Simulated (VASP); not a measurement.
# Na2S: Na into a neighbouring Na vacancy, part 2 of 5

How hard is this move in Na2S: Na into a neighbouring Na vacancy? Both ends are relaxed first, then a band of images between them. The start is a cell from a database of measured crystal structures.

VASP 6.6.1; PBEsol; plane waves and PAW (S, Na).

So far. Step 2 (Relax the host): The run ended after 3 ionic steps, 0.008 eV below its first step, once forces and stress met EDIFFG = -0.02.

The database entry behind the starting cell differs from later determinations by our own check (about 0.15 % long), so it need not match the best structure at ambient conditions.

## 3. Relax the start

System of this step: Na23S12. The cell holds 35 atoms: 12 S and 23 Na. Its edges and angles: a = 9.159 Å, b = 9.159 Å, c = 13.738 Å, α = 60.0°, β = 60.0°, γ = 60.0°. It derives from Na2S. Nearest the centre at fractional (0.250, 0.250, 0.333): Na25 at 1.61 Å, S5 at 2.28 Å, S8 at 2.31 Å, Na18 at 3.61 Å, Na28 at 3.61 Å, Na15 at 3.62 Å, Na31 at 3.62 Å, Na30 at 3.62 Å. The cell carries charge −1.

A path needs two true minima; the start is relaxed with symmetry off.

This cell carries charge -1, set by NELECT and balanced by a uniform background.

The input, INCAR:

```
SYSTEM = Na23S12
PREC = Normal
ENCUT = 280
EDIFF = 1E-05
NELM = 120
ISMEAR = 0
SIGMA = 0.05
LREAL = Auto
ALGO = Fast
GGA = PS
NELECT = 96
NBANDS = 72
LORBIT = 11
LWAVE = .FALSE.
LCHARG = .FALSE.
NCORE = 6
IBRION = 2
NSW = 60
ISIF = 2
EDIFFG = -0.05
POTIM = 0.4
MAXMIX = 40
ISYM = 0
```

The input, POSCAR:

```
Na23S12
1.0
    0.0000000000      6.4760548766      6.4760548766
    6.4760548766      0.0000000000      6.4760548766
    9.7140823149      9.7140823149      0.0000000000
S Na
12 23
Direct
    0.0012453122     -0.0002248234      0.0008613940
    0.0040995447     -0.0027210062      0.3324643105
    0.0022894243     -0.0011635154      0.6663368285
    0.0004339104      0.5012545033     -0.0002307560
    0.0001411736      0.4983698973      0.3329038077
   -0.0013149686      0.5004117744      0.6676250949
    0.5008228133     -0.0007976678     -0.0010780667
    0.5039783342     -0.0008692675      0.3333454153
    0.5009996474     -0.0015393960      0.6621110087
    0.5013173998      0.4993537555     -0.0004384041
    0.4944295337      0.5044043087      0.3347574750
    0.4988681300      0.5031796086      0.6687527219
    0.3735074184      0.3770097630      0.5809352207
    0.3718814458      0.3760085453      0.9162187486
    0.3735006645      0.8761958484      0.2490544394
    0.3741257201      0.8743106994      0.5839894539
    0.3759546973      0.8750361785      0.9178649958
    0.8766189525      0.3718324504      0.2504270728
    0.8733995181      0.3794246309      0.5821936538
    0.8726180175      0.3764125667      0.9156836476
    0.8738210429      0.8731456655      0.2513476124
    0.8762974071      0.8722611301      0.5828793132
    0.8732631811      0.8716448690      0.9193882954
    0.1260387991      0.1230423487      0.0851621853
    0.1278049560      0.1229777628      0.4163454657
    0.1207954077      0.1246282930      0.7520923084
    0.1256786639      0.6267157687      0.0819629900
    0.1203372150      0.6259717629      0.4164174890
    0.1236963245      0.6243264119      0.7522686625
    0.6264129384      0.1250336347      0.0833087509
    0.6238965737      0.1258105679      0.4179303539
    0.6235542689      0.1194944180      0.7531374544
    0.6230641092      0.6225339857      0.0846918700
    0.6248121544      0.6278513338      0.4154509963
    0.6281092833      0.6256548714      0.7493048417
```

The input, KPOINTS:

```
Automatic mesh
0
Gamma
2 2 1
0 0 0
```

Potentials, in the order of the species: S and Na (PBE family, release 64).

The run is started by

```sh
$ mpirun -np 6 vasp_std
```

What it wrote:

```text
[banner, memory and clock lines left out]
running    6 mpi-ranks, on    1 nodes
 distrk:  each k-point on    6 cores,    1 groups
 distr:  one band on    6 cores,    1 groups

 POSCAR found type information on POSCAR S Na
 POSCAR found :  2 types and      35 ions
 [... a notice as in an earlier step ...]

 [... a notice as in an earlier step ...]

 LDA part: xc-table for (Slater+PW92), standard interpolation
|                                                                             |
|           W    W    AA    RRRRR   N    N  II  N    N   GGGG   !!!           |
|           W    W   A  A   R    R  NN   N  II  NN   N  G    G  !!!           |
|           W    W  A    A  R    R  N N  N  II  N N  N  G       !!!           |
|           W WW W  AAAAAA  RRRRR   N  N N  II  N  N N  G  GGG   !            |
|           WW  WW  A    A  R   R   N   NN  II  N   NN  G    G                |
|           W    W  A    A  R    R  N    N  II  N    N   GGGG   !!!           |
|                                                                             |
|     Your reciprocal lattice and k-lattice belong to different lattice       |
|     classes:                                                                |
|                                                                             |
|        The reciprocal lattice is body-centered orthorhombic,                |
|        whereas your k-lattice is base-centered monoclinic.                  |
|                                                                             |
|     Results are often still useful ...                                      |
|                                                                             |

 POSCAR, INCAR and KPOINTS ok, starting setup
 FFT: planning ... GRIDC
 FFT: planning ... GRID_SOFT
 FFT: planning ... GRID
 WAVECAR not read
 entering main loop
       N       E                     dE             d eps       ncg     rms          rms(c)
DAV:   1     0.372103723726E+03    0.37210E+03   -0.21919E+04   576   0.612E+02
DAV:   2    -0.597749049523E+02   -0.43188E+03   -0.41150E+03   752   0.152E+02
DAV:   3    -0.126719461080E+03   -0.66945E+02   -0.66303E+02   736   0.621E+01
DAV:   4    -0.129681679696E+03   -0.29622E+01   -0.29537E+01   680   0.165E+01
DAV:   5    -0.129807167578E+03   -0.12549E+00   -0.12540E+00   728   0.320E+00BRMIX: very serious problems
 the old and the new charge density differ
 old charge density:    95.00000 new   96.00000
    0.126E+01
RMM:   6    -0.120340992256E+03    0.94662E+01   -0.17506E+01   576   0.796E+00    0.825E+00
RMM:   7    -0.119811066929E+03    0.52993E+00   -0.96051E+00   576   0.588E+00    0.657E+00
RMM:   8    -0.119993861801E+03   -0.18279E+00   -0.13136E+00   576   0.308E+00    0.376E+00
RMM:   9    -0.119790872578E+03    0.20299E+00   -0.39007E-01   622   0.126E+00    0.107E+00
RMM:  10    -0.119832896385E+03   -0.42024E-01   -0.26892E-01   599   0.109E+00    0.219E+00
RMM:  11    -0.119803743988E+03    0.29152E-01   -0.51666E-02   576   0.580E-01    0.826E-01
RMM:  12    -0.119803270424E+03    0.47356E-03   -0.20535E-02   581   0.358E-01    0.174E-01
RMM:  13    -0.119803729506E+03   -0.45908E-03   -0.61250E-03   637   0.192E-01    0.746E-02
RMM:  14    -0.119803769431E+03   -0.39925E-04   -0.85152E-04   625   0.775E-02    0.851E-02
RMM:  15    -0.119803754959E+03    0.14473E-04   -0.19059E-04   642   0.355E-02    0.517E-02
RMM:  16    -0.119803750570E+03    0.43883E-05   -0.44228E-05   496   0.156E-02
   1 F= -.11980375E+03 E0= -.11980375E+03  d E =-.119804E+03
 curvature:   0.00 expect dE= 0.000E+00 dE for cont linesearch  0.000E+00
 trial: gam= 0.00000 g(F)=  0.120E+00 g(S)=  0.000E+00 ort = 0.000E+00 (trialstep = 0.100E+01)
 search vector abs. value=  0.120E+00
 bond charge predicted
       N       E                     dE             d eps       ncg     rms          rms(c)
DAV:   1    -0.119901593350E+03   -0.97838E-01   -0.20594E+00   656   0.338E+00    0.931E-01
RMM:   2    -0.119924945084E+03   -0.23352E-01   -0.16710E-01   576   0.128E+00    0.184E+00
RMM:   3    -0.119916087078E+03    0.88580E-02   -0.43883E-02   642   0.626E-01    0.712E-01
RMM:   4    -0.119915667329E+03    0.41975E-03   -0.67825E-03   619   0.239E-01    0.564E-01
RMM:   5    -0.119915198099E+03    0.46923E-03   -0.82326E-04   594   0.851E-02    0.540E-01
RMM:   6    -0.119914855402E+03    0.34270E-03   -0.11185E-02   665   0.183E-01    0.203E-01
RMM:   7    -0.119914478486E+03    0.37692E-03   -0.90846E-04   576   0.828E-02    0.921E-02
RMM:   8    -0.119914467939E+03    0.10547E-04   -0.26940E-03   621   0.102E-01    0.130E-01
RMM:   9    -0.119914343120E+03    0.12482E-03   -0.27186E-04   576   0.469E-02    0.792E-02
RMM:  10    -0.119914323196E+03    0.19924E-04   -0.88385E-05   564   0.241E-02    0.486E-02
RMM:  11    -0.119914321015E+03    0.21810E-05   -0.28623E-05   446   0.131E-02
   2 F= -.11991432E+03 E0= -.11991432E+03  d E =-.110570E+00
[... from here on, the cycles between the ionic steps are left out ...]
   3 F= -.12013271E+03 E0= -.12013271E+03  d E =-.328963E+00
   4 F= -.12003540E+03 E0= -.12003540E+03  d E =-.231649E+00
   5 F= -.12018186E+03 E0= -.12018186E+03  d E =-.378110E+00
   6 F= -.12022830E+03 E0= -.12022830E+03  d E =-.464372E-01
   7 F= -.12029180E+03 E0= -.12029180E+03  d E =-.109943E+00
   8 F= -.12029205E+03 E0= -.12029205E+03  d E =-.110193E+00
   9 F= -.12030724E+03 E0= -.12030724E+03  d E =-.151910E-01
  10 F= -.12031311E+03 E0= -.12031311E+03  d E =-.210544E-01
  11 F= -.12031351E+03 E0= -.12031351E+03  d E =-.214558E-01
 curvature:  -4.94 expect dE=-0.945E-02 dE for cont linesearch -0.867E-06
 trial: gam= 0.30120 g(F)=  0.191E-02 g(S)=  0.000E+00 ort = 0.378E-04 (trialstep = 0.411E+01)
 search vector abs. value=  0.267E-02
 bond charge predicted
       N       E                     dE             d eps       ncg     rms          rms(c)
DAV:   1    -0.120315561937E+03   -0.20544E-02   -0.55053E-01   592   0.189E+00    0.509E-01
RMM:   2    -0.120326043615E+03   -0.10482E-01   -0.72668E-02   622   0.763E-01    0.132E+00
RMM:   3    -0.120320018501E+03    0.60251E-02   -0.14742E-02   587   0.361E-01    0.356E-01
RMM:   4    -0.120319856172E+03    0.16233E-03   -0.60754E-03   591   0.211E-01    0.303E-01
RMM:   5    -0.120319472659E+03    0.38351E-03   -0.21041E-03   604   0.125E-01    0.146E-01
RMM:   6    -0.120319537317E+03   -0.64659E-04   -0.16308E-03   599   0.954E-02    0.971E-02
RMM:   7    -0.120319530468E+03    0.68489E-05   -0.50674E-04   684   0.553E-02    0.101E-01
RMM:   8    -0.120319432961E+03    0.97507E-04   -0.35723E-04   576   0.393E-02    0.118E-01
RMM:   9    -0.120319441570E+03   -0.86082E-05   -0.50493E-04   590   0.474E-02    0.127E-01
RMM:  10    -0.120319387092E+03    0.54478E-04   -0.95328E-05   548   0.274E-02    0.893E-02
RMM:  11    -0.120319376324E+03    0.10768E-04   -0.51620E-05   514   0.171E-02    0.660E-02
RMM:  12    -0.120319376138E+03    0.18634E-06   -0.11274E-05   381   0.995E-03
  12 F= -.12031938E+03 E0= -.12031938E+03  d E =-.586636E-02
 trial-energy change:   -0.005866  1 .order   -0.005901   -0.007912   -0.003891
 step:   8.0871(harm=  8.0871)  dis= 0.02342  next Energy=  -120.321293 (dE=-0.778E-02)
 reached required accuracy - stopping structural energy minimisation
```

Wall time 99 s (6 MPI ranks of Intel Xeon 6975P-C (Granite Rapids), shared host); peak memory 0.82 GiB.

Parts of OUTCAR (step 3):

```text
NELECT = 96

 ion  position               nearest neighbor table
   1  0.001  1.000  0.001-  27 2.79  26 2.79  24 2.80  17 2.80  30 2.80  21 2.81  20 2.82  23 2.83

 Found      4 irreducible k-points:

   k-points           NKPTS =      4   k-points in BZ     NKDIM =      4   number of bands    NBANDS=     72

   dimension x,y,z NGX =    40 NGY =   40 NGZ =   56
   dimension x,y,z NGXF=    80 NGYF=   80 NGZF=  112

   ENCUT  =  280.0 eV  20.58 Ry    4.54 a.u.  12.50 12.50 18.74*2*pi/ulx,y,z

 E-fermi :   0.7991

 k-point     1 :       0.0000    0.0000    0.0000
  band No.  band energies     occupation
    ...
     44       0.3391      2.00000
     45       0.3411      2.00000
     46       0.4341      2.00000
     47       0.5569      2.00000
     48       0.5642      2.00000
     49       2.8447      0.00000
     50       4.1016      0.00000
     51       4.4881      0.00000
     52       4.5341      0.00000
     53       4.6329      0.00000
    ...

 k-point     2 :       0.5000    0.0000    0.0000
  band No.  band energies     occupation
    ...
     44       0.2662      2.00000
     45       0.3147      2.00000
     46       0.3377      2.00000
     47       0.4101      2.00000
     48       0.5149      2.00000
     49       4.1790      0.00000
     50       4.2839      0.00000
     51       4.6108      0.00000
     52       4.6438      0.00000
     53       5.0044      0.00000
    ...

  Total        3.7854743      3.7904032      3.3648015      0.3480923     -0.0181202     -0.0206268
  in kB        7.4435151      7.4532068      6.6163308      0.6844665     -0.0356305     -0.0405592
  external PRESSURE =       7.1710176 kB  Pullay stress =       0.0000000 kB

  energy-cutoff  :      280.00
  volume of cell :      814.80
      direct lattice vectors                 reciprocal lattice vectors
     0.000000000  6.476054877  6.476054877    -0.077207499  0.077207499  0.077207499
     6.476054877  0.000000000  6.476054877     0.077207499 -0.077207499  0.077207499
     9.714082315  9.714082315  0.000000000     0.051471666  0.051471666 -0.051471666

 POSITION                                       TOTAL-FORCE (eV/Angst)
 -----------------------------------------------------------------------------------
      6.48696      6.48884     12.94191         0.008875      0.005256      0.004222
      3.22127      3.22344      0.01273        -0.006815     -0.010916      0.017089
      6.47816      6.48047      0.00383         0.009510      0.000657     -0.019464
      3.24534      6.48919      9.69641         0.004119      0.005782     -0.022152
      6.55094      9.66544      9.63685        -0.005240     -0.018088     -0.006687
      9.68418      6.46562      3.25977        -0.000402     -0.003311      0.017494
      6.48662      3.24461      9.69558         0.006988      0.007858     -0.016820
      9.66355      6.54939      9.63878        -0.008791     -0.005234     -0.004791
      6.46738      9.68190      3.26458        -0.006672      0.002147      0.009822
     12.85633     12.85750      6.57219         0.002643     -0.000193     -0.002337
      6.54729      6.54567      6.52720        -0.005502      0.000941      0.022574
      9.73270      9.72799      6.44206        -0.005388      0.003681     -0.012458
      8.09193      8.08811      4.88161         0.007426      0.009998     -0.006933
     11.33525     11.33970      4.85836        -0.003342     -0.013114      0.000800
      8.10273      4.90261      8.08680        -0.013006      0.002857      0.003334
     11.31472      8.09162      8.09260         0.017454     -0.000231     -0.017177
     14.55466     11.32410      8.10090        -0.008537     -0.016610      0.005899
      4.90238      8.10114      8.08501         0.005618     -0.009654      0.002747
      8.08902     11.31431      8.08571         0.009094      0.016163     -0.006061
     11.32366     14.55482      8.10074        -0.013926     -0.004799      0.006440
      8.10077      8.10023     11.28627        -0.005445      0.001598     -0.009371
     11.28282     11.28121     11.39294        -0.018549     -0.014303      0.031136
     14.62371     14.62374     11.27561         0.026868      0.029047     -0.022331
      1.62838      1.62951      1.60310        -0.009185     -0.009467      0.005837
      4.84855      4.84630      1.85802        -0.001020      0.010557     -0.016218
      8.09590      8.09424      1.61305        -0.001735      0.002987     -0.014064
      4.86168      1.86424      4.84456        -0.011444     -0.004532      0.023341
      7.84855      4.84761      4.86720         0.023270     -0.000258     -0.010690
     11.34690      8.09238      4.84186         0.020450     -0.014841      0.001716
      1.86276      4.86432      4.85017        -0.006017     -0.012163      0.015367
      4.84523      7.85047      4.86657         0.010116      0.017517     -0.002098
      8.09435     11.34486      4.84588        -0.019121      0.021098     -0.006214
      4.86087      4.85964      7.84159        -0.009578     -0.007911      0.010729
      8.11772      8.11612      8.06641         0.006025      0.007692     -0.010314
     11.29923     11.29806      8.13711         0.001259     -0.000211      0.027636
 -----------------------------------------------------------------------------------
    total drift:                               -0.000772      0.000636      0.030794

  FREE ENERGIE OF THE ION-ELECTRON SYSTEM (eV)
  ---------------------------------------------------
  free  energy   TOTEN  =      -120.3193761376 eV

  energy  without entropy=     -120.3193761376  energy(sigma->0) =     -120.31937614

 total charge
# of ion       s       p       d       tot
------------------------------------------
    1        1.306   2.428   0.000   3.734
    2        1.306   2.428   0.000   3.734
    3        1.305   2.430   0.000   3.736
    4        1.306   2.429   0.000   3.735
    5        1.305   2.453   0.000   3.758
    6        1.305   2.434   0.000   3.739
    7        1.306   2.429   0.000   3.735
    8        1.305   2.453   0.000   3.758
    9        1.305   2.434   0.000   3.739
   10        1.306   2.447   0.000   3.752
   11        1.305   2.454   0.000   3.759
   12        1.305   2.444   0.000   3.749
   13        0.071   0.051   0.000   0.122
   14        0.070   0.051   0.000   0.121
   15        0.071   0.051   0.000   0.122
   16        0.070   0.050   0.000   0.120
   17        0.069   0.049   0.000   0.119
   18        0.071   0.051   0.000   0.121
   19        0.070   0.050   0.000   0.120
   20        0.069   0.049   0.000   0.119
   21        0.070   0.051   0.000   0.121
   22        0.066   0.047   0.000   0.112
   23        0.066   0.047   0.000   0.112
   24        0.070   0.050   0.000   0.120
   25        0.066   0.046   0.000   0.113
   26        0.068   0.048   0.000   0.117
   27        0.064   0.045   0.000   0.109
   28        0.067   0.047   0.000   0.113
   29        0.068   0.048   0.000   0.116
   30        0.065   0.045   0.000   0.109
   31        0.067   0.047   0.000   0.113
   32        0.068   0.048   0.000   0.116
   33        0.065   0.045   0.000   0.110
   34        0.078   0.058   0.000   0.136
   35        0.072   0.052   0.000   0.124
--------------------------------------------------
tot         17.246  30.389   0.000  47.635

[... 1 part as in an earlier step ...]

[... 4 further parts left out ...]
```

The steps of the relaxation:

```
step  energy less that of the first step (eV)  largest force (eV/Å)
   1                                   0.0000                0.5747
   2                                  -0.1106                0.4700
   3                                  -0.3290                0.3048
   4                                  -0.2316                0.8069
   5                                  -0.3781                0.2672
   6                                  -0.4245                0.1932
   7                                  -0.4881                0.1322
   8                                  -0.4883                0.1370
   9                                  -0.5035                0.1025
  10                                  -0.5094                0.1111
  11                                  -0.5098                0.0841
  12                                  -0.5156                0.0454
```

The atoms that moved most (Å):

```
atom      dx      dy      dz  length
Na27   0.007   0.254  -0.028   0.256
Na28  -0.250   0.023   0.034   0.254
Na31  -0.029  -0.250   0.011   0.252
Na30   0.244  -0.002  -0.016   0.244
Na25   0.008  -0.026   0.234   0.235
Na33   0.007   0.002  -0.225   0.225
 S10  -0.087  -0.099   0.092   0.161
  S5   0.090  -0.045  -0.068   0.121
```

Final coordinates:

```xyz
35
Lattice="0.0000 6.4761 6.4761 6.4761 0.0000 6.4761 9.7141 9.7141 0.0000" Properties=species:S:1:pos:R:3 pbc="T T T"
S     0.0109    0.0128   -0.0102
S     3.2213    3.2234    0.0127
S     6.4782    6.4805    0.0038
S     3.2453    0.0131    3.2204
S     6.5509    3.1894    3.1608
S     9.6842    6.4656    3.2598
S     0.0106    3.2446    3.2195
S     3.1875    6.5494    3.1627
S     6.4674    9.6819    3.2646
S     3.1422    3.1434    6.5722
S     6.5473    6.5457    6.5272
S     9.7327    9.7280    6.4421
Na    8.0919    8.0881    4.8816
Na   11.3352   11.3397    4.8584
Na    8.1027    4.9026    8.0868
Na   11.3147    8.0916    8.0926
Na   14.5547   11.3241    8.1009
Na    4.9024    8.1011    8.0850
Na    8.0890   11.3143    8.0857
Na   11.3237   14.5548    8.1007
Na    8.1008    8.1002   11.2863
Na   11.2828   11.2812   11.3929
Na   14.6237   14.6237   11.2756
Na    1.6284    1.6295    1.6031
Na    4.8486    4.8463    1.8580
Na    8.0959    8.0942    1.6131
Na    4.8617    1.8642    4.8446
Na    7.8486    4.8476    4.8672
Na   11.3469    8.0924    4.8419
Na    1.8628    4.8643    4.8502
Na    4.8452    7.8505    4.8666
Na    8.0944   11.3449    4.8459
Na    4.8609    4.8596    7.8416
Na    8.1177    8.1161    8.0664
Na   11.2992   11.2981    8.1371
```

A gap read on the k-mesh alone can miss the band edges.

Numbers from this step:

```
electronic cycles              : 133
electrons                      : 96
free energy (TOTEN)            : -120.3194 eV
Fermi energy                   : 0.7991 eV
gap on the k-mesh              : 2.280 eV
least direct gap on the k-mesh : 2.280 eV
```

The run ended after 12 ionic steps, 0.516 eV below its first step, once the forces on the free atoms met EDIFFG = -0.05.

[end of part 2 of 5]

[Lines on the potential files, build, host, timing and source positions are cut from VASP's logs without a mark.]

[Logs are printed without paths, hosts, clocks, repeated set-up lines and the standing remarks that a program may print on its own settings, such as how far it seeks lower states.]

[Hosts, paths, dates, database ids (printed as entryN), source tags and the programs' standing remarks are cut or masked in the printed files.]

[Runs that stopped without an error message from VASP are left out.]
